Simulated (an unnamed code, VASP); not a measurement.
## BN in two plane-wave programs

Aim: how closely do two programs agree when they are given the same cell, functional and k mesh? The cell is taken from a series of runs on this material, whose earlier steps may have relaxed, scaled, displaced or heated it; both programs get it as it stands.

Calculated with the unnamed code; plane waves, with VASP 6.6.1 beside it; LDA.

### 1. The starting structure

Symmetry: R3m, No. 160, trigonal system. Conventional cell: a = 2.489 Å, b = 2.489 Å, c = 9.664 Å, α = 90.00°, β = 90.00°, γ = 120.00°. Nearest to B lie 3 N at 1.44 Å. Nearest to N lie 3 B at 1.44 Å. Farther neighbours and most contacts between anions are not listed.

As a file:

```cif
data_structure
_symmetry_space_group_name_H-M 'P 1'
_symmetry_Int_Tables_number 1
_cell_length_a 3.5274
_cell_length_b 3.5274
_cell_length_c 3.5274
_cell_angle_alpha 41.314
_cell_angle_beta 41.314
_cell_angle_gamma 41.314
_cell_volume 17.28
loop_
_atom_site_label
_atom_site_type_symbol
_atom_site_fract_x
_atom_site_fract_y
_atom_site_fract_z
_atom_site_occupancy
B1 B 0.00026 0.00026 0.00026 1
N2 N 0.66731 0.66731 0.66731 1
```

### 2. VASP: zone-centre phonons, LDA

Second derivatives magnify differences that forces hide, and they need a tight electronic threshold.

Lines of VASP's logs that name or quote its potential files are left out.

Contents of INCAR:

```
SYSTEM = BN
PREC = Accurate
ENCUT = 600
EDIFF = 1E-08
NELM = 120
ISMEAR = 0
SIGMA = 0.01
LREAL = .FALSE.
ALGO = Normal
GGA = CA
NBANDS = 10
LORBIT = 11
LWAVE = .FALSE.
LCHARG = .FALSE.
ISIF = 2
IBRION = 8
LEPSILON = .TRUE.
LASPH = .TRUE.
GGA_COMPAT = .FALSE.
EFERMI = MIDGAP
```

Contents of POSCAR:

```
BN
1.0
    1.2443590678      0.7184310429      3.2214530590
   -1.2443590678      0.7184310429      3.2214530590
    0.0000000000     -1.4368620854      3.2214530591
B N
1 1
Direct
    0.0002609940      0.0002609940      0.0002609940
    0.6673060060      0.6673060060      0.6673060060
```

Contents of KPOINTS:

```
Automatic mesh
0
Gamma
9 9 9
0 0 0
```

The projector-augmented-wave data sets are B and N (LDA family, release 64).

Started as:

```bash
> mpirun -np 1 vasp_std
```

What it wrote:

```text
[banner, memory and clock lines left out]
running    1 mpi-ranks, on    1 nodes
 distrk:  each k-point on    1 cores,    1 groups
 distr:  one band on    1 cores,    1 groups

 POSCAR found type information on POSCAR B N
 POSCAR found :  2 types and       2 ions
 LDA part: xc-table for (Slater(with rela. corr.)+CA(PZ))
 , standard interpolation
 POSCAR, INCAR and KPOINTS ok, starting setup
 FFT: planning ... GRIDC
 FFT: planning ... GRID_SOFT
 FFT: planning ... GRID
 WAVECAR not read
 entering main loop
       N       E                     dE             d eps       ncg     rms          rms(c)
DAV:   1     0.147454315847E+02    0.14745E+02   -0.51459E+03  1732   0.841E+02
DAV:   2    -0.205676046499E+02   -0.35313E+02   -0.34069E+02  2026   0.166E+02
DAV:   3    -0.213164544029E+02   -0.74885E+00   -0.74761E+00  2010   0.231E+01
DAV:   4    -0.213185128284E+02   -0.20584E-02   -0.20583E-02  1904   0.145E+00
DAV:   5    -0.213185209513E+02   -0.81229E-05   -0.81228E-05  2024   0.769E-02    0.788E+00
DAV:   6    -0.195486825071E+02    0.17698E+01   -0.60633E+00  1830   0.145E+01    0.351E+00
DAV:   7    -0.193516032412E+02    0.19708E+00   -0.21539E-01  1946   0.357E+00    0.207E+00
DAV:   8    -0.192944449319E+02    0.57158E-01   -0.14565E-01  1914   0.245E+00    0.234E-01
DAV:   9    -0.192940276835E+02    0.41725E-03   -0.24231E-03  1854   0.444E-01    0.130E-01
DAV:  10    -0.192940055365E+02    0.22147E-04   -0.15789E-04  1932   0.122E-01    0.219E-02
DAV:  11    -0.192940079592E+02   -0.24227E-05   -0.55252E-06  1944   0.172E-02    0.133E-02
DAV:  12    -0.192940077321E+02    0.22709E-06   -0.18561E-06  1864   0.912E-03    0.430E-04
DAV:  13    -0.192940077370E+02   -0.48555E-08   -0.38362E-08  1926   0.195E-03
   1 F= -.19294008E+02 E0= -.19294008E+02  d E =0.000000E+00
 Linear response reoptimize wavefunctions to high precision
DAV:   1    -0.192940077374E+02   -0.37119E-09   -0.76157E-10  1896   0.242E-04
DAV:   2    -0.192940077374E+02    0.23078E-10   -0.49284E-12   932   0.219E-05
 Linear response G [H, r] |phi>, progress :
  Direction:   1
       N       E                     dE             d eps       ncg     rms
RMM:   1    -0.299185218035E+02   -0.29919E+02    0.56572E+00  3735   0.452E+01
RMM:   2    -0.297691645883E+02    0.14936E+00   -0.82589E-01  2750   0.783E+00
RMM:   3    -0.297742275668E+02   -0.50630E-02   -0.39535E-03  2993   0.506E-01
RMM:   4    -0.297743569757E+02   -0.12941E-03   -0.12266E-05  3245   0.449E-02
RMM:   5    -0.297743609952E+02   -0.40195E-05    0.74283E-07  3142   0.488E-03
RMM:   6    -0.297743611663E+02   -0.17118E-06    0.26765E-09  2895   0.606E-04
RMM:   7    -0.297743611759E+02   -0.95517E-08   -0.71830E-08  2405   0.152E-04
 Linear response G [H, r] |phi>, progress :
  Direction:   2
       N       E                     dE             d eps       ncg     rms
RMM:   1    -0.295229657632E+02   -0.29523E+02    0.81642E+00  3805   0.460E+01
RMM:   2    -0.293788220523E+02    0.14414E+00   -0.81960E-01  2749   0.788E+00
RMM:   3    -0.293818507277E+02   -0.30287E-02   -0.40850E-03  2963   0.487E-01
RMM:   4    -0.293818654863E+02   -0.14759E-04   -0.43069E-05  3212   0.410E-02
RMM:   5    -0.293818647523E+02    0.73393E-06   -0.56622E-07  3125   0.424E-03
RMM:   6    -0.293818647445E+02    0.78039E-08    0.16926E-08  2904   0.496E-04
 Linear response G [H, r] |phi>, progress :
  Direction:   3
       N       E                     dE             d eps       ncg     rms
RMM:   1    -0.277318651592E+02   -0.27732E+02    0.52011E+01  3466   0.543E+01
RMM:   2    -0.293397254795E+02   -0.16079E+01   -0.53236E-01  2725   0.620E+00
RMM:   3    -0.293479471913E+02   -0.82217E-02   -0.83489E-03  2892   0.582E-01
RMM:   4    -0.293480788749E+02   -0.13168E-03   -0.10976E-04  3016   0.611E-02
RMM:   5    -0.293480811557E+02   -0.22808E-05   -0.24694E-06  2860   0.798E-03
RMM:   6    -0.293480811725E+02   -0.16763E-07   -0.16655E-07  2637   0.122E-03
RMM:   7    -0.293480811672E+02    0.53026E-08   -0.40363E-08  2394   0.244E-04
 Linear response to external field (no local field effect), progress :
  Direction:   1
       N       E                     dE             d eps       ncg     rms          rms(c)
RMM:   1    -0.175778138032E+00   -0.17578E+00   -0.73780E-01  3784   0.195E+00
RMM:   2    -0.179647541183E+00   -0.38694E-02   -0.70876E-04  2760   0.166E-01
RMM:   3    -0.179650190673E+00   -0.26495E-05   -0.19021E-06  2825   0.835E-03
RMM:   4    -0.179650207180E+00   -0.16506E-07   -0.12045E-08  2780   0.616E-04
RMM:   5    -0.179650207321E+00   -0.14106E-09   -0.22459E-10  1991   0.546E-05
 change of polarisation eV/A/(eV/A) component  1 :     0.359     0.056    -0.020
 dielectric tensor                  component  1 :     4.763     0.592    -0.212
 Linear response to external field (no local field effect), progress :
  Direction:   2
       N       E                     dE             d eps       ncg     rms          rms(c)
RMM:   1    -0.208175480238E+00   -0.20818E+00   -0.93617E-01  3804   0.204E+00
RMM:   2    -0.213393463139E+00   -0.52180E-02   -0.97911E-04  2749   0.182E-01
RMM:   3    -0.213395769937E+00   -0.23068E-05   -0.22311E-06  2831   0.890E-03
RMM:   4    -0.213395776438E+00   -0.65016E-08   -0.13735E-08  2789   0.628E-04
 change of polarisation eV/A/(eV/A) component  2 :     0.057     0.427    -0.085
[...]
dielectric tensor                  component  2 :    -0.005     4.965    -0.000
 Linear response to external field, progress :
  Direction:   3
       N       E                     dE             d eps       ncg     rms          rms(c)
RMM:   1    -0.102875906247E+00   -0.10288E+00   -0.25376E-01  3794   0.165E+00
RMM:   2    -0.104841000600E+00   -0.19651E-02   -0.81994E-04  2773   0.227E-01    0.469E-01
RMM:   3    -0.925516916187E-01    0.12289E-01   -0.67381E-03  2586   0.535E-01    0.238E-01
RMM:   4    -0.929377089371E-01   -0.38602E-03   -0.59092E-03  2639   0.492E-01    0.665E-02
RMM:   5    -0.943170685655E-01   -0.13794E-02   -0.89873E-05  2795   0.738E-02    0.809E-03
RMM:   6    -0.944439452046E-01   -0.12688E-03   -0.14144E-06  2834   0.843E-03    0.401E-03
RMM:   7    -0.944921133639E-01   -0.48168E-04   -0.15602E-07  2860   0.311E-03    0.395E-04
RMM:   8    -0.944931466852E-01   -0.10333E-05   -0.37624E-09  2816   0.393E-04    0.180E-04
RMM:   9    -0.944946038585E-01   -0.14572E-05   -0.11840E-10  2564   0.156E-04    0.994E-06
 change of polarisation eV/A/(eV/A) component  3 :    -0.020    -0.085     0.175
 dielectric tensor                  component  3 :    -0.212    -0.885     2.836
 Linear response DOF=           4
 Linear response progress:
  Degree of freedom:   1/  4
       N       E                     dE             d eps       ncg     rms          rms(c)
RMM:   1    -0.540431920856E-01   -0.54043E-01   -0.57589E-02 18166   0.161E+00
RMM:   2    -0.421780692169E-01    0.11865E-01   -0.64617E-04 11561   0.302E-01    0.222E-01
RMM:   3    -0.418934440004E-01    0.28463E-03   -0.33587E-04 11936   0.138E-01    0.120E-01
RMM:   4    -0.422214496952E-01   -0.32801E-03   -0.43388E-04 11699   0.140E-01    0.149E-02
RMM:   5    -0.422276065703E-01   -0.61569E-05   -0.87997E-06 12209   0.147E-02    0.143E-03
RMM:   6    -0.422259631934E-01    0.16434E-05   -0.66331E-07 12325   0.102E-03    0.639E-04
RMM:   7    -0.422227127273E-01    0.32505E-05    0.10475E-07 12081   0.650E-04    0.575E-05
RMM:   8    -0.422229574054E-01   -0.24468E-06   -0.66198E-09 12699   0.764E-05    0.272E-05
RMM:   9    -0.422228372874E-01    0.12012E-06    0.19374E-08 13029   0.217E-05    0.286E-06
RMM:  10    -0.422228492312E-01   -0.11944E-07    0.11526E-08 11757   0.437E-06    0.984E-07
RMM:  11    -0.422228458066E-01    0.34247E-08   -0.13652E-09  8533   0.231E-06    0.116E-07
 first order change of Fermi-energy  -0.99090E-04
 force on displaced ion       1 direction 1 : -43.001  -0.013   0.000
 Born effective charge ion    1 direction 1 :   2.689  -0.002  -0.000
 Linear response progress:
  Degree of freedom:   2/  4
       N       E                     dE             d eps       ncg     rms          rms(c)
RMM:   1    -0.379321494821E-01   -0.37932E-01    0.38582E-02  3777   0.133E+00
RMM:   2    -0.382714939963E-01   -0.33934E-03   -0.36378E-04  2676   0.158E-01    0.146E-01
RMM:   3    -0.380593867126E-01    0.21211E-03   -0.48908E-05  2571   0.512E-02    0.851E-02
RMM:   4    -0.380222452695E-01    0.37141E-04   -0.46876E-05  2650   0.488E-02    0.113E-02
RMM:   5    -0.379390575703E-01    0.83188E-04   -0.27683E-06  2754   0.107E-02    0.134E-03
RMM:   6    -0.379313984519E-01    0.76591E-05   -0.19084E-08  2828   0.106E-03    0.605E-04
RMM:   7    -0.379275572086E-01    0.38412E-05   -0.89271E-09  2856   0.688E-04    0.105E-04
RMM:   8    -0.379273236192E-01    0.23359E-06   -0.19404E-10  2812   0.898E-05    0.382E-05
RMM:   9    -0.379274838117E-01   -0.16019E-06   -0.64850E-11  2795   0.365E-05    0.232E-06
RMM:  10    -0.379274790099E-01    0.48018E-08   -0.25297E-11  2724   0.571E-06    0.104E-06
 first order change of Fermi-energy  -0.72738E+00
 force on displaced ion       1 direction 3 :   0.000  -0.000 -12.874
 Born effective charge ion    1 direction 3 :   0.000   0.000   0.762
 Linear response progress:
  Degree of freedom:   3/  4
       N       E                     dE             d eps       ncg     rms          rms(c)
RMM:   1    -0.238763494190E+00   -0.23876E+00    0.12349E-01 14447   0.351E+00
RMM:   2    -0.229866479841E+00    0.88970E-02   -0.28707E-03 11591   0.484E-01    0.283E-01
RMM:   3    -0.230671443991E+00   -0.80496E-03   -0.78050E-04 10871   0.217E-01    0.151E-01
RMM:   4    -0.233014217678E+00   -0.23428E-02   -0.74403E-04 10841   0.207E-01    0.259E-02
RMM:   5    -0.233067593725E+00   -0.53376E-04   -0.13693E-05 12349   0.304E-02    0.156E-03
RMM:   6    -0.233080599084E+00   -0.13005E-04   -0.14508E-07 12212   0.214E-03    0.780E-04
RMM:   7    -0.233079003293E+00    0.15958E-05    0.69157E-09 12608   0.604E-04    0.513E-05
RMM:   8    -0.233079577472E+00   -0.57418E-06   -0.29893E-09 12656   0.755E-05    0.320E-05
RMM:   9    -0.233079472441E+00    0.10503E-06   -0.89431E-09 13083   0.318E-05    0.283E-06
RMM:  10    -0.233079469396E+00    0.30455E-08   -0.11558E-08 11985   0.849E-06    0.775E-07
 first order change of Fermi-energy   0.12079E-03
 force on displaced ion       2 direction 1 : -43.001  -0.027   0.000
 Born effective charge ion    2 direction 1 :  -2.689   0.004   0.000
 Linear response progress:
  Degree of freedom:   4/  4
       N       E                     dE             d eps       ncg     rms          rms(c)
RMM:   1    -0.239960937052E+00   -0.23996E+00    0.15018E-01  3120   0.312E+00
RMM:   2    -0.240529065451E+00   -0.56813E-03   -0.79094E-04  2653   0.255E-01    0.195E-01
RMM:   3    -0.240982438890E+00   -0.45337E-03   -0.84255E-04  2585   0.194E-01    0.882E-02
RMM:   4    -0.242203442853E+00   -0.12210E-02   -0.50129E-04  2593   0.150E-01    0.116E-02
RMM:   5    -0.242180053066E+00    0.23390E-04   -0.47328E-06  2838   0.174E-02    0.146E-03
RMM:   6    -0.242194615791E+00   -0.14563E-04   -0.50126E-08  2693   0.169E-03    0.348E-04
RMM:   7    -0.242195761333E+00   -0.11455E-05   -0.22389E-09  2861   0.371E-04    0.451E-05
RMM:   8    -0.242196173106E+00   -0.41177E-06   -0.14206E-10  2687   0.509E-05    0.240E-05
RMM:   9    -0.242196045305E+00    0.12780E-06   -0.85178E-11  2712   0.248E-05    0.160E-06
RMM:  10    -0.242196063310E+00   -0.18005E-07   -0.66815E-11  2628   0.549E-06    0.777E-07
RMM:  11    -0.242196062979E+00    0.33027E-09    0.44851E-12  1916   0.363E-06    0.465E-08
 first order change of Fermi-energy   0.72898E+00
 force on displaced ion       2 direction 3 :   0.000  -0.000 -12.877
 Born effective charge ion    2 direction 3 :   0.000  -0.000  -0.762
 Born effective charges drift removed
 Linear response finished
```

Parts of OUTCAR (step 2):

```text
ion  position               nearest neighbor table
   1  0.000  0.000  0.000-   2 1.44   2 1.44   2 1.44
   2  0.667  0.667  0.667-   1 1.44   1 1.44   1 1.44

  LATTYP: Found a trigonal (rhomboedric) cell.
 ALAT       =     3.5273690570
 COS(alpha) =     0.7511030196

 Subroutine GETGRP returns: Found  6 space group operations
 (whereof  6 operations were pure point group operations)

The static configuration has the point symmetry C_3v.

 Found     85 irreducible k-points:

   k-points           NKPTS =     85   k-points in BZ     NKDIM =     85   number of bands    NBANDS=     10

   dimension x,y,z NGX =    28 NGY =   28 NGZ =   28
   dimension x,y,z NGXF=    56 NGYF=   56 NGZF=   56

   ENCUT  =  600.0 eV  44.10 Ry    6.64 a.u.   7.05  7.05  7.05*2*pi/ulx,y,z

   NELECT =       8.0000    total number of electrons

 k-points in reciprocal lattice and weights: Automatic mesh
   0.00000000  0.00000000  0.00000000       0.001
   0.11111111  0.00000000 -0.00000000       0.008
   0.22222222  0.00000000  0.00000000       0.008
   0.33333333  0.00000000  0.00000000       0.008
   0.44444444  0.00000000  0.00000000       0.008
   0.11111111  0.11111111 -0.00000000       0.008
   0.22222222  0.11111111 -0.00000000       0.016
   0.33333333  0.11111111  0.00000000       0.016
   0.44444444  0.11111111 -0.00000000       0.016
[...]
0.44444444  0.44444444  0.44444444       0.003
  -0.44444444  0.44444444  0.44444444       0.008

 average (electrostatic) potential at core
       1 -33.8018       2 -64.4140

  Total        0.0551668      0.0551668     -0.0220103      0.0000000     -0.0000000      0.0000000
  in kB        5.1151004      5.1151004     -2.0408122      0.0000000     -0.0000000      0.0000000
  external PRESSURE =       2.7297962 kB  Pullay stress =       0.0000000 kB

  energy-cutoff  :      600.00
  volume of cell :       17.28
      direct lattice vectors                 reciprocal lattice vectors
     1.244359068  0.718431043  3.221453059     0.401813281  0.231987006  0.103472975
    -1.244359068  0.718431043  3.221453059    -0.401813281  0.231987006  0.103472975
     0.000000000 -1.436862085  3.221453059     0.000000000 -0.463974012  0.103472975

 POSITION                                       TOTAL-FORCE (eV/Angst)
 -----------------------------------------------------------------------------------
      0.00000      0.00000      0.00252         0.000000     -0.000000     -0.001207
      0.00000      0.00000      6.44908         0.000000      0.000000      0.001207
 -----------------------------------------------------------------------------------
    total drift:                                0.000000     -0.000000     -0.000022

 MACROSCOPIC STATIC DIELECTRIC TENSOR (including local field effects in DFT)
 ------------------------------------------------------
           4.965488     0.000000     0.000000
           0.000000     4.965488    -0.000000
           0.000000    -0.000000     2.835804
 ------------------------------------------------------

 PIEZOELECTRIC TENSOR (including local field effects)  for field in x, y, z        (C/m^2)
          XX          YY          ZZ          XY          YZ          ZX
  --------------------------------------------------------------------------------
  x     0.00000     0.00000    -0.00000    -1.16463     0.00000    -0.02233
  y    -1.16463     1.16463     0.00000     0.00000    -0.02233     0.00000
  z    -0.04498    -0.04498     0.12391     0.00000     0.00000     0.00000

 BORN EFFECTIVE CHARGES (including local field effects) (in |e|, cummulative output)
 ---------------------------------------------------------------------------------
 ion    1
    1     2.68872     0.00000     0.00000
    2     0.00000     2.68872    -0.00000
    3     0.00000    -0.00000     0.76194
 ion    2
    1    -2.68872     0.00000     0.00000
    2     0.00000    -2.68872     0.00000
    3     0.00000     0.00000    -0.76194

 Eigenvectors and eigenvalues of the dynamical matrix
 ----------------------------------------------------

   1 f  =   41.500672 THz   260.756411 2PiTHz 1384.313404 cm-1   171.632910 meV
             X         Y         Z           dx          dy          dz
      0.000000  0.000000  0.002522     0.000000    0.751218   -0.000000
      0.000000  0.000000  6.449085    -0.000000   -0.660055    0.000000

   2 f  =   41.500672 THz   260.756411 2PiTHz 1384.313404 cm-1   171.632910 meV
             X         Y         Z           dx          dy          dz
      0.000000  0.000000  0.002522     0.751218   -0.000000    0.000000
      0.000000  0.000000  6.449085    -0.660055    0.000000    0.000000

   3 f  =   22.711568 THz   142.700992 2PiTHz  757.576373 cm-1    93.927457 meV
             X         Y         Z           dx          dy          dz
      0.000000  0.000000  0.002522    -0.000000    0.000000    0.751139
      0.000000  0.000000  6.449085    -0.000000   -0.000000   -0.660144

   4 f/i=    0.001673 THz     0.010515 2PiTHz    0.055821 cm-1     0.006921 meV
             X         Y         Z           dx          dy          dz
      0.000000  0.000000  0.002522     0.000000    0.000000   -0.660144
      0.000000  0.000000  6.449085     0.000000    0.000000   -0.751139

   5 f/i=    0.001866 THz     0.011723 2PiTHz    0.062238 cm-1     0.007716 meV
             X         Y         Z           dx          dy          dz
      0.000000  0.000000  0.002522     0.154609   -0.641692   -0.000000
      0.000000  0.000000  6.449085     0.175963   -0.730318   -0.000000

   6 f/i=    0.001866 THz     0.011723 2PiTHz    0.062238 cm-1     0.007716 meV
             X         Y         Z           dx          dy          dz
      0.000000  0.000000  0.002522     0.641692    0.154609    0.000000
      0.000000  0.000000  6.449085     0.730318    0.175963    0.000000

 MACROSCOPIC STATIC DIELECTRIC TENSOR IONIC CONTRIBUTION
 ------------------------------------------------------
           1.760988     0.000000    -0.000000
           0.000000     1.760988    -0.000000
          -0.000000    -0.000000     0.472188
 ------------------------------------------------------

 ELASTIC MODULI CONTR FROM IONIC RELAXATION (kBar)
 Direction    XX          YY          ZZ          XY          YZ          ZX
 --------------------------------------------------------------------------------
 XX        -396.4677    396.2339      0.5380     -0.0000      0.7003      0.0000
 YY         396.2339   -396.4677      0.5380      0.0000     -0.7003     -0.0000
 ZZ           0.5380      0.5380     -2.4769      0.0000     -0.0000      0.0000
 XY          -0.0000      0.0000      0.0000   -396.3508     -0.0000     -1.4485
 YZ           0.7003     -0.7003     -0.0000     -0.0000     -0.0012     -0.0000
 ZX           0.0000     -0.0000      0.0000     -1.4485     -0.0000     -0.0053
 --------------------------------------------------------------------------------

 PIEZOELECTRIC TENSOR IONIC CONTR  for field in x, y, z        (C/m^2)
          XX          YY          ZZ          XY          YZ          ZX
  --------------------------------------------------------------------------------
  x     0.00000    -0.00000    -0.00000     0.78612     0.00000     0.00287
  y     0.78612    -0.78612     0.00000     0.00000    -0.00139    -0.00000
  z    -0.00699    -0.00699     0.03218    -0.00000     0.00000    -0.00000
```

[end of part 1 of 2]

[Lines on the potential files, build, host, timing and source positions are cut from VASP's logs without a mark.]

[Logs are printed without paths, hosts, clocks, repeated set-up lines and the standing remarks that a program may print on its own settings, such as how far it seeks lower states.]

[Hosts, paths, dates, database ids (printed as entryN), source tags and the programs' standing remarks are cut or masked in the printed files.]

[VASP runs that did not converge can be left out without a line of their own.]
